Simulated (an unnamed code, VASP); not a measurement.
# Cross-check of TlCl between VASP and the unnamed code

Wanted: the spread between two codes on one cell, functional and k mesh. The cell is taken from a series of runs on this material, whose earlier steps may have relaxed, scaled, displaced or heated it; both programs get it as it stands.

Calculated with the unnamed code; plane waves, with VASP 6.6.1 beside it; LDA.

## 1. The structure

It takes space group Pm-3m (No. 221, cubic). Conventional cell: a = 3.693 Å, b = 3.693 Å, c = 3.693 Å, α = 90.00°, β = 90.00°, γ = 90.00°. Nearest to Tl lie 8 Cl at 3.20 Å. Cl has 8 Tl at 3.20 Å nearest. Farther neighbours and most contacts between anions are not listed.

## 2. The unnamed code: single point, LDA

Unnamed-code runs on norm-conserving files, of PseudoDojo where its log says so.

A single point takes one fixed geometry, so differences don't come from the geometry; what else differs is listed under the comparison.

File input.yaml:

```yaml
crystal:
  lattice:
    - [3.6928334506, 0.0, 0.0]
    - [0.0, 3.6928334506, 0.0]
    - [0.0, 0.0, 3.6928334506]
  atoms:
    - { symbol: Tl, position: [0.0, 0.0, 0.0] }
    - { symbol: Cl, position: [0.5, 0.5, 0.5] }
kpoints:
  mp_grid: { grid: [8, 8, 8] }
hamiltonian:
  xc: lda
  pseudopotentials: { kind: nc }
scf:
  occupations: { method: gaussian, width: 0.01 }
  n_extra_bands: 8
output:
  eigenvalues: true
  eigenstates:
    kpoints:
      - [0.0, 0.0, -0.5]
      - [0.004701862, 0.0, -0.5]
      - [0.0, 0.004701862, -0.5]
      - [0.0, 0.0, -0.495298138]
      - [0.003324718, 0.003324718, -0.5]
      - [0.003324718, -0.003324718, -0.5]
      - [0.003324718, 0.0, -0.496675282]
      - [0.003324718, 0.0, -0.503324718]
      - [0.0, 0.003324718, -0.496675282]
      - [0.0, 0.003324718, -0.503324718]
      - [0.002714621, 0.002714621, -0.497285379]
      - [0.002714621, 0.002714621, -0.502714621]
      - [0.002714621, -0.002714621, -0.497285379]
      - [-0.002714621, 0.002714621, -0.497285379]
      - [-0.004701862, 0.0, -0.5]
      - [0.0, -0.004701862, -0.5]
      - [0.0, 0.0, -0.504701862]
      - [-0.003324718, -0.003324718, -0.5]
      - [-0.003324718, 0.003324718, -0.5]
      - [-0.003324718, 0.0, -0.503324718]
      - [-0.003324718, 0.0, -0.496675282]
      - [0.0, -0.003324718, -0.503324718]
      - [0.0, -0.003324718, -0.496675282]
      - [-0.002714621, -0.002714621, -0.502714621]
      - [-0.002714621, -0.002714621, -0.497285379]
      - [-0.002714621, 0.002714621, -0.502714621]
      - [0.002714621, -0.002714621, -0.502714621]
      - [0.017631981, 0.0, -0.5]
      - [0.0, 0.017631981, -0.5]
      - [0.0, 0.0, -0.482368019]
      - [0.012467693, 0.012467693, -0.5]
      - [0.012467693, -0.012467693, -0.5]
      - [0.012467693, 0.0, -0.487532307]
      - [0.012467693, 0.0, -0.512467693]
      - [0.0, 0.012467693, -0.487532307]
      - [0.0, 0.012467693, -0.512467693]
      - [0.010179829, 0.010179829, -0.489820171]
      - [0.010179829, 0.010179829, -0.510179829]
      - [0.010179829, -0.010179829, -0.489820171]
      - [-0.010179829, 0.010179829, -0.489820171]
      - [-0.017631981, 0.0, -0.5]
      - [0.0, -0.017631981, -0.5]
      - [0.0, 0.0, -0.517631981]
      - [-0.012467693, -0.012467693, -0.5]
      - [-0.012467693, 0.012467693, -0.5]
      - [-0.012467693, 0.0, -0.512467693]
      - [-0.012467693, 0.0, -0.487532307]
      - [0.0, -0.012467693, -0.512467693]
      - [0.0, -0.012467693, -0.487532307]
      - [-0.010179829, -0.010179829, -0.510179829]
      - [-0.010179829, -0.010179829, -0.489820171]
      - [-0.010179829, 0.010179829, -0.510179829]
      - [0.010179829, -0.010179829, -0.510179829]
      - [-0.5, -0.5, -0.5]
      - [-0.495298138, -0.5, -0.5]
      - [-0.5, -0.495298138, -0.5]
      - [-0.5, -0.5, -0.495298138]
      - [-0.496675282, -0.496675282, -0.5]
      - [-0.496675282, -0.503324718, -0.5]
      - [-0.496675282, -0.5, -0.496675282]
      - [-0.496675282, -0.5, -0.503324718]
      - [-0.5, -0.496675282, -0.496675282]
      - [-0.5, -0.496675282, -0.503324718]
      - [-0.497285379, -0.497285379, -0.497285379]
      - [-0.497285379, -0.497285379, -0.502714621]
      - [-0.497285379, -0.502714621, -0.497285379]
      - [-0.502714621, -0.497285379, -0.497285379]
      - [-0.504701862, -0.5, -0.5]
      - [-0.5, -0.504701862, -0.5]
      - [-0.5, -0.5, -0.504701862]
      - [-0.503324718, -0.503324718, -0.5]
      - [-0.503324718, -0.496675282, -0.5]
      - [-0.503324718, -0.5, -0.503324718]
      - [-0.503324718, -0.5, -0.496675282]
      - [-0.5, -0.503324718, -0.503324718]
      - [-0.5, -0.503324718, -0.496675282]
      - [-0.502714621, -0.502714621, -0.502714621]
      - [-0.502714621, -0.502714621, -0.497285379]
      - [-0.502714621, -0.497285379, -0.502714621]
      - [-0.497285379, -0.502714621, -0.502714621]
      - [-0.482368019, -0.5, -0.5]
      - [-0.5, -0.482368019, -0.5]
      - [-0.5, -0.5, -0.482368019]
      - [-0.487532307, -0.487532307, -0.5]
      - [-0.487532307, -0.512467693, -0.5]
      - [-0.487532307, -0.5, -0.487532307]
      - [-0.487532307, -0.5, -0.512467693]
      - [-0.5, -0.487532307, -0.487532307]
      - [-0.5, -0.487532307, -0.512467693]
      - [-0.489820171, -0.489820171, -0.489820171]
      - [-0.489820171, -0.489820171, -0.510179829]
      - [-0.489820171, -0.510179829, -0.489820171]
      - [-0.510179829, -0.489820171, -0.489820171]
      - [-0.517631981, -0.5, -0.5]
      - [-0.5, -0.517631981, -0.5]
      - [-0.5, -0.5, -0.517631981]
      - [-0.512467693, -0.512467693, -0.5]
      - [-0.512467693, -0.487532307, -0.5]
      - [-0.512467693, -0.5, -0.512467693]
      - [-0.512467693, -0.5, -0.487532307]
      - [-0.5, -0.512467693, -0.512467693]
      - [-0.5, -0.512467693, -0.487532307]
      - [-0.510179829, -0.510179829, -0.510179829]
      - [-0.510179829, -0.510179829, -0.489820171]
      - [-0.510179829, -0.489820171, -0.510179829]
      - [-0.489820171, -0.510179829, -0.510179829]
      - [0.0, 0.0, -0.5]
      - [0.004701862, 0.0, -0.5]
      - [0.0, 0.004701862, -0.5]
      - [0.0, 0.0, -0.495298138]
      - [0.003324718, 0.003324718, -0.5]
      - [0.003324718, -0.003324718, -0.5]
      - [0.003324718, 0.0, -0.496675282]
      - [0.003324718, 0.0, -0.503324718]
      - [0.0, 0.003324718, -0.496675282]
      - [0.0, 0.003324718, -0.503324718]
      - [0.002714621, 0.002714621, -0.497285379]
      - [0.002714621, 0.002714621, -0.502714621]
      - [0.002714621, -0.002714621, -0.497285379]
      - [-0.002714621, 0.002714621, -0.497285379]
      - [-0.004701862, 0.0, -0.5]
      - [0.0, -0.004701862, -0.5]
      - [0.0, 0.0, -0.504701862]
      - [-0.003324718, -0.003324718, -0.5]
      - [-0.003324718, 0.003324718, -0.5]
      - [-0.003324718, 0.0, -0.503324718]
      - [-0.003324718, 0.0, -0.496675282]
      - [0.0, -0.003324718, -0.503324718]
      - [0.0, -0.003324718, -0.496675282]
      - [-0.002714621, -0.002714621, -0.502714621]
      - [-0.002714621, -0.002714621, -0.497285379]
      - [-0.002714621, 0.002714621, -0.502714621]
      - [0.002714621, -0.002714621, -0.502714621]
      - [0.017631981, 0.0, -0.5]
      - [0.0, 0.017631981, -0.5]
      - [0.0, 0.0, -0.482368019]
      - [0.012467693, 0.012467693, -0.5]
      - [0.012467693, -0.012467693, -0.5]
      - [0.012467693, 0.0, -0.487532307]
      - [0.012467693, 0.0, -0.512467693]
      - [0.0, 0.012467693, -0.487532307]
      - [0.0, 0.012467693, -0.512467693]
      - [0.010179829, 0.010179829, -0.489820171]
      - [0.010179829, 0.010179829, -0.510179829]
      - [0.010179829, -0.010179829, -0.489820171]
      - [-0.010179829, 0.010179829, -0.489820171]
      - [-0.017631981, 0.0, -0.5]
      - [0.0, -0.017631981, -0.5]
      - [0.0, 0.0, -0.517631981]
      - [-0.012467693, -0.012467693, -0.5]
      - [-0.012467693, 0.012467693, -0.5]
      - [-0.012467693, 0.0, -0.512467693]
      - [-0.012467693, 0.0, -0.487532307]
      - [0.0, -0.012467693, -0.512467693]
      - [0.0, -0.012467693, -0.487532307]
      - [-0.010179829, -0.010179829, -0.510179829]
      - [-0.010179829, -0.010179829, -0.489820171]
      - [-0.010179829, 0.010179829, -0.510179829]
      - [0.010179829, -0.010179829, -0.510179829]
checkpoint:
  read: start.run
  write: ck
  compress: false
  write_wavefunctions: false
  write_every: 100000
```

Command:

```
dft run input.yaml --threads 4 --pin off --max-ram 9216MiB --backend cpu --events-out ev --progress --plain --runs-dir out
```

The log of the run:

```text
scf.n_extra_bands = 8 over 10 filled bands (N_el = 20.0): the run solves 18 bands
Engine: dft, x86_64-unknown-linux-gnu
Pseudopotentials: kind: nc
Pseudopotential: Tl, nc, valence charge 13, recommended cutoff 843.552974 eV (normal), Tl.nc.paw (PseudoDojo's, or run here from an input of PseudoDojo's: the run reads no file of this project's for it)
Pseudopotential: Cl, nc, valence charge 7, recommended cutoff 761.918815 eV (normal), Cl.nc.paw (PseudoDojo's, or run here from an input of PseudoDojo's: the run reads no file of this project's for it)
Functional definition: SPW92
  exchange = slater_x
  correlation = pw_c
Crystal: 2 atoms, lattice volume = 50.359 Å³
Basis set: ecut = 843.552974 eV, 2801 PW (Γ)
Bands: 18, of which v1, the nominal top of the filled ones, is band 10 counted from 1 (9 counted from 0)
Symmetry: 48 space group operations
Space group: Pm-3m (ITA 221), of the structure as read, at distance tolerance 3.7e-5 Å
k-points: 35 of 512
Non-local potential: Tl, projectors of the file, l = 0: 2, l = 1: 2, l = 2: 2
Non-local potential: Cl, projectors of the file, l = 0: 2, l = 1: 2, l = 2: 2
Initial density: read from a saved state, or passed on in memory by an earlier SCF of this step, an earlier step, the calling program or the single point that the run made first
Initial wavefunctions: pseudopotential atomic-orbital guess
Functional: x = slater, c = lda
iter 1 solved again at ethr=2.01e-8 eV; its pass at ethr=3.10e-3 eV (dr2=4.01e-6 eV) is discarded
SCF iter   1: F=—  HF=-2099.124397 eV  |F-HF|=—  |Δ(HF+E_count)|=         —  Δρ=3.31e-7  dr2=1.79e-11  ethr=2.01e-8  ⟨swp⟩=5.0  Hψ=6801  notcnv=0
eigensolver tolerance schedule: the retry pair's looser diagonalisation over-reported the residual by 223980.63 of it (diagonalisation noise at an unbounded share of the residual, at the tolerance the schedule requests for it); recorded, not acted on — ethr = c·dr2/N_el stays at c = 1.0e-1
preconditioner: auto → none  [insulator: Δε(μ)=1.573 eV  Ē_g=17.063 eV  σ=0.010 eV  W_gap=1.00  n_scr=6 (ndim 8)  ℏωp=23.4 eV  f_vac=0.000  D(μ)=0.00/eV (n_scr^D=0)  ε∞_Penn≈2.9]
SCF iter   2: F=-2099.124397 eV  HF=-2099.124397 eV  |F-HF|=8.19e-12  |Δ(HF+E_count)|=   2.27e-7  Δρ=2.15e-7  dr2=1.07e-11  ethr=1.00e-12  ⟨swp⟩=7.3  Hψ=2808  notcnv=0
SCF 1 converged in 2 iterations: F = -2099.124397 eV  dr2 = 1.07e-11
NSCF: frozen V_eff on 159 k-points
SCF converged after 2 iterations
Free energy (F): -2099.124397 eV
Harris-Foulkes:  -2099.124397 eV  (|F-HF|=8.19e-12)
Internal energy: -2099.124397 eV  (E = F + TS)
E sigma→0 (E₀):  -2099.124397 eV
Fermi energy:    7.545383 eV
--- Per-component energies (eV) ---
  E_band       = -14.876594
  E_kinetic    = 1004.905866
  E_local      = -1098.273711  (includes V_loc(G=0)·N_el)
  E_nonlocal   = -224.589678
  E_hartree    = 346.256816
  E_xc         = -636.930393
  E_vxc        = -389.432626  (∫ρ·V_xc dr)
  E_ewald      = -1490.493297
  E_smearing   = -0.000000  (= −TS)
  E_closure    = -0.000000  (closes the sum)
  Σ components = -2099.124397   (vs F -2099.124397, Δ=0.00e0)
--- Band table (eV; the first three rows and the last of 35) ---
  k-point 0: bands = [... 6 lower, 1.7526, 4.6858, 4.6858, 4.6858, 14.0429, 14.0429, 14.8327, 14.8327, ... 4 higher]
  k-point 1: bands = [... 6 lower, 1.5208, 4.7645, 4.7645, 4.8778, 12.9312, 14.1281, 14.5624, 14.5624, ... 4 higher]
  k-point 2: bands = [... 6 lower, 1.0264, 4.9622, 4.9622, 5.3869, 11.0704, 13.9351, 13.9351, 14.3661, ... 4 higher]
  k-point 34: bands = [... 6 lower, 4.1672, 4.1672, 4.1672, 4.5493, 8.6110, 8.6110, 8.6110, 19.9970, ... 4 higher]
```

It took 17 s on 4 threads of AMD EPYC (Zen 3), shared host; peak memory 0.45 GiB.

## 3. VASP: single point, LDA

The same cell, functional (in two slightly different forms), mesh and smearing now go to VASP, with its own data sets.

Lines of VASP's logs that name or quote its potential files are left out.

File INCAR:

```
  PREC = Accurate
  ENCUT = 520
  EDIFF = 1E-6
  ISMEAR = 0
  SIGMA = 0.01
  LREAL = F
  LASPH = T
  NELM = 60
  ALGO = Normal
  ISIF = 2
  LWAVE = F
  LCHARG = F
  GGA = CA
  NBANDS = 17
```

File POSCAR:

```
TlCl
1.0
    3.6928334506      0.0000000000      0.0000000000
    0.0000000000      3.6928334506      0.0000000000
    0.0000000000      0.0000000000      3.6928334506
Tl Cl
1 1
Direct
    0.0000000000      0.0000000000      0.0000000000
    0.5000000000      0.5000000000      0.5000000000
```

File KPOINTS:

```
Automatic mesh
0
Gamma
  8 8 8
```

Potentials, in the order of the species: Tl_d and Cl (LDA family, release 64).

Command:

```
mpirun -np 1 vasp_std > vasp.out
```

The log of the run:

```text
[banner, memory and clock lines left out]
POSCAR found type information on POSCAR TlCl
 POSCAR found :  2 types and       2 ions
 LDA part: xc-table for (Slater(with rela. corr.)+CA(PZ))
 , standard interpolation
 POSCAR, INCAR and KPOINTS ok, starting setup
 FFT: planning ... GRIDC
 FFT: planning ... GRID_SOFT
 FFT: planning ... GRID
 WAVECAR not read
 entering main loop
N       E                     dE             d eps       ncg     rms          rms(c)
DAV:   1     0.100965931805E+03    0.10097E+03   -0.99790E+03  1222   0.105E+03
DAV:   2    -0.371810598727E+01   -0.10468E+03   -0.10102E+03  1515   0.239E+02
DAV:   3    -0.727435761339E+01   -0.35563E+01   -0.35472E+01  1402   0.394E+01
DAV:   4    -0.729878949147E+01   -0.24432E-01   -0.24429E-01  1532   0.376E+00
DAV:   5    -0.729911274208E+01   -0.32325E-03   -0.32324E-03  1507   0.404E-01    0.402E+00
DAV:   6    -0.703095381220E+01    0.26816E+00   -0.48936E-01  1319   0.400E+00    0.258E+00
DAV:   7    -0.701071579135E+01    0.20238E-01   -0.74624E-02  1426   0.142E+00    0.142E+00
DAV:   8    -0.700676073635E+01    0.39551E-02   -0.12871E-02  1330   0.737E-01    0.250E-01
DAV:   9    -0.700646512917E+01    0.29561E-03   -0.85057E-04  1443   0.171E-01    0.101E-01
DAV:  10    -0.700648498312E+01   -0.19854E-04   -0.25891E-04  1389   0.883E-02    0.472E-02
DAV:  11    -0.700647563446E+01    0.93487E-05   -0.35145E-05  1356   0.365E-02    0.194E-02
DAV:  12    -0.700647576601E+01   -0.13155E-06   -0.22227E-06  1311   0.895E-03
   1 F= -.70064758E+01 E0= -.70064758E+01  d E =-.201354E-62
```

From OUTCAR (step 3):

```text
 ion  position               nearest neighbor table
   1  0.000  0.000  0.000-   2 3.20   2 3.20   2 3.20   2 3.20   2 3.20   2 3.20   2 3.20   2 3.20

   2  0.500  0.500  0.500-   1 3.20   1 3.20   1 3.20   1 3.20   1 3.20   1 3.20   1 3.20   1 3.20

----------------------------------------------------------------------------------------

  volume of cell :      50.3592

  direct lattice vectors                    reciprocal lattice vectors
     3.692833451  0.000000000  0.000000000     0.270794774  0.000000000  0.000000000
     0.000000000  3.692833451  0.000000000     0.000000000  0.270794774  0.000000000
     0.000000000  0.000000000  3.692833451     0.000000000  0.000000000  0.270794774

 Following reciprocal coordinates:
            Coordinates               Weight
  0.000000  0.000000  0.000000      1.000000
  0.125000  0.000000  0.000000      6.000000
  0.250000  0.000000  0.000000      6.000000
  0.375000  0.000000  0.000000      6.000000
  0.500000  0.000000  0.000000      3.000000
  0.125000  0.125000  0.000000     12.000000
  0.250000  0.125000  0.000000     24.000000
  0.375000  0.125000  0.000000     24.000000
  0.500000  0.125000  0.000000     12.000000
  0.250000  0.250000  0.000000     12.000000
  0.375000  0.250000  0.000000     24.000000
  0.500000  0.250000  0.000000     12.000000
  0.375000  0.375000  0.000000     12.000000
  0.500000  0.375000  0.000000     12.000000
  0.500000  0.500000  0.000000      3.000000
  0.125000  0.125000  0.125000      8.000000
  0.250000  0.125000  0.125000     24.000000
  0.375000  0.125000  0.125000     24.000000
  0.500000  0.125000  0.125000     12.000000
  0.250000  0.250000  0.125000     24.000000
  0.375000  0.250000  0.125000     48.000000
  0.500000  0.250000  0.125000     24.000000
  0.375000  0.375000  0.125000     24.000000
  0.500000  0.375000  0.125000     24.000000
 [... further k-points ...]
   k-points           NKPTS =     35   k-points in BZ     NKDIM =     35   number of bands    NBANDS=     17
   number of dos      NEDOS =    301   number of ions     NIONS =      2
[...]
1     -10.1400      2.00000
      2      -6.2765      2.00000
      3      -6.1304      2.00000
      4      -6.1232      2.00000
      5      -6.0966      2.00000
      6      -6.0176      2.00000
      7      -1.2916      2.00000
      8       0.1844      2.00000
      9       1.9606      2.00000
     10       2.3291      2.00000
     11       7.8419      0.00000
     12       8.8566      0.00000
     13      11.6708      0.00000
     14      12.6983      0.00000
     15      15.2984      0.00000
     16      16.0686      0.00000
     17      16.8069      0.00000

 k-point    14 :       0.5000    0.3750    0.0000
  band No.  band energies     occupation
      1     -10.1127      2.00000
      2      -6.2676      2.00000
      3      -6.1417      2.00000
      4      -6.1217      2.00000
      5      -6.0814      2.00000
      6      -5.9802      2.00000
      7      -1.0649      2.00000
      8       0.1943      2.00000
      9       1.3217      2.00000
     10       2.3452      2.00000
     11       8.1255      0.00000
     12       8.7828      0.00000
     13      11.9685      0.00000
     14      12.4224      0.00000
     15      15.3229      0.00000
     16      15.9878      0.00000
     17      16.0431      0.00000

 k-point    15 :       0.5000    0.5000    0.0000
  band No.  band energies     occupation
      1     -10.0915      2.00000
      2      -6.2582      2.00000
      3      -6.1361      2.00000
      4      -6.1361      2.00000
      5      -6.0602      2.00000
      6      -5.9407      2.00000
      7      -0.0638      2.00000
      8      -0.0638      2.00000
      9       0.1314      2.00000
     10       2.3483      2.00000
     11       8.6584      0.00000
     12       8.6584      0.00000
     13      11.9845      0.00000
     14      12.6083      0.00000
     15      15.0834      0.00000
     16      15.0834      0.00000
     17      15.7819      0.00000

 k-point    16 :       0.1250    0.1250    0.1250
  band No.  band energies     occupation
      1     -10.4728      2.00000
      2      -6.3308      2.00000
      3      -6.3308      2.00000
      4      -6.0814      2.00000
      5      -6.0814      2.00000
      6      -6.0779      2.00000
      7      -1.5577      2.00000
      8       1.5451      2.00000
      9       1.5451      2.00000
     10       2.8146      2.00000
     11       9.8429      0.00000
     12      10.1311      0.00000
     13      10.1311      0.00000
     14      13.0739      0.00000
     15      13.0739      0.00000
     16      17.2505      0.00000
     17      17.2506      0.00000

 [... further k-points ...]

------------------------ aborting loop because EDIFF is reached ----------------------------------------

  FORCE on cell =-STRESS in cart. coord.  units (eV):
  Direction    XX          YY          ZZ          XY          YZ          ZX
  --------------------------------------------------------------------------------------
  augment    81.80838    81.80838    81.80838     0.00000    -0.00000     0.00000
  -------------------------------------------------------------------------------------
  Total        0.0133837      0.0133837      0.0133837     -0.0000000      0.0000000      0.0000000
  in kB        0.4258028      0.4258028      0.4258028     -0.0000000      0.0000000      0.0000000
  external PRESSURE =       0.4258028 kB  Pullay stress =       0.0000000 kB

 VOLUME and BASIS-vectors are now :
 -----------------------------------------------------------------------------
  energy-cutoff  :      520.00
  volume of cell :       50.36
      direct lattice vectors                 reciprocal lattice vectors
     3.692833451  0.000000000  0.000000000     0.270794774  0.000000000  0.000000000
     0.000000000  3.692833451  0.000000000     0.000000000  0.270794774  0.000000000
     0.000000000  0.000000000  3.692833451     0.000000000  0.000000000  0.270794774

 POSITION                                       TOTAL-FORCE (eV/Angst)
 -----------------------------------------------------------------------------------
      0.00000      0.00000      0.00000         0.000000      0.000000      0.000000
      1.84642      1.84642      1.84642         0.000000      0.000000      0.000000
 -----------------------------------------------------------------------------------
    total drift:                               -0.000000      0.000000      0.000000

  FREE ENERGIE OF THE ION-ELECTRON SYSTEM (eV)
  ---------------------------------------------------
  free  energy   TOTEN  =        -7.0064757660 eV

  energy  without entropy=       -7.0064757660  energy(sigma->0) =       -7.00647577

[... 8 further parts left out ...]
```

The run ends at a pressure of 0.04 GPa.

## 4. Comparison

Known differences besides the potentials themselves: the two LDA forms differ slightly; the cutoff is 843.553 eV in the unnamed code and 520 eV in VASP; VASP's log shows a relativistic correction to its local exchange, the unnamed code's none. Total energies have different zeros and are not compared.

Compared:

```
              quantity  unnamed  VASP  difference
gap on the k mesh (eV)   1.573  1.542      +0.031
```

A gap on the mesh is an upper bound, since the band edges may lie between its points; neither run holds spin-orbit coupling, which can move the band edges of a compound of Tl.

## 5. Outcome

```json
{"difference in gap on the k mesh (single point, LDA)": "0.031 eV"}
```

What this shows: The difference in gap on the k mesh is 0.031 eV (single point, LDA), within the 0.08 eV picked in this series as the mark of a large difference. How closely two codes agree says nothing of how well the functional describes the real material.

[Lines on the potential files, build, host, timing and source positions are cut from VASP's logs without a mark.]

[Logs are printed without paths, hosts, clocks, repeated set-up lines and the standing remarks that a program may print on its own settings, such as how far it seeks lower states.]

[Hosts, paths, dates, database ids (printed as entryN), source tags and the programs' standing remarks are cut or masked in the printed files.]

[VASP runs that did not converge can be left out without a line of their own.]
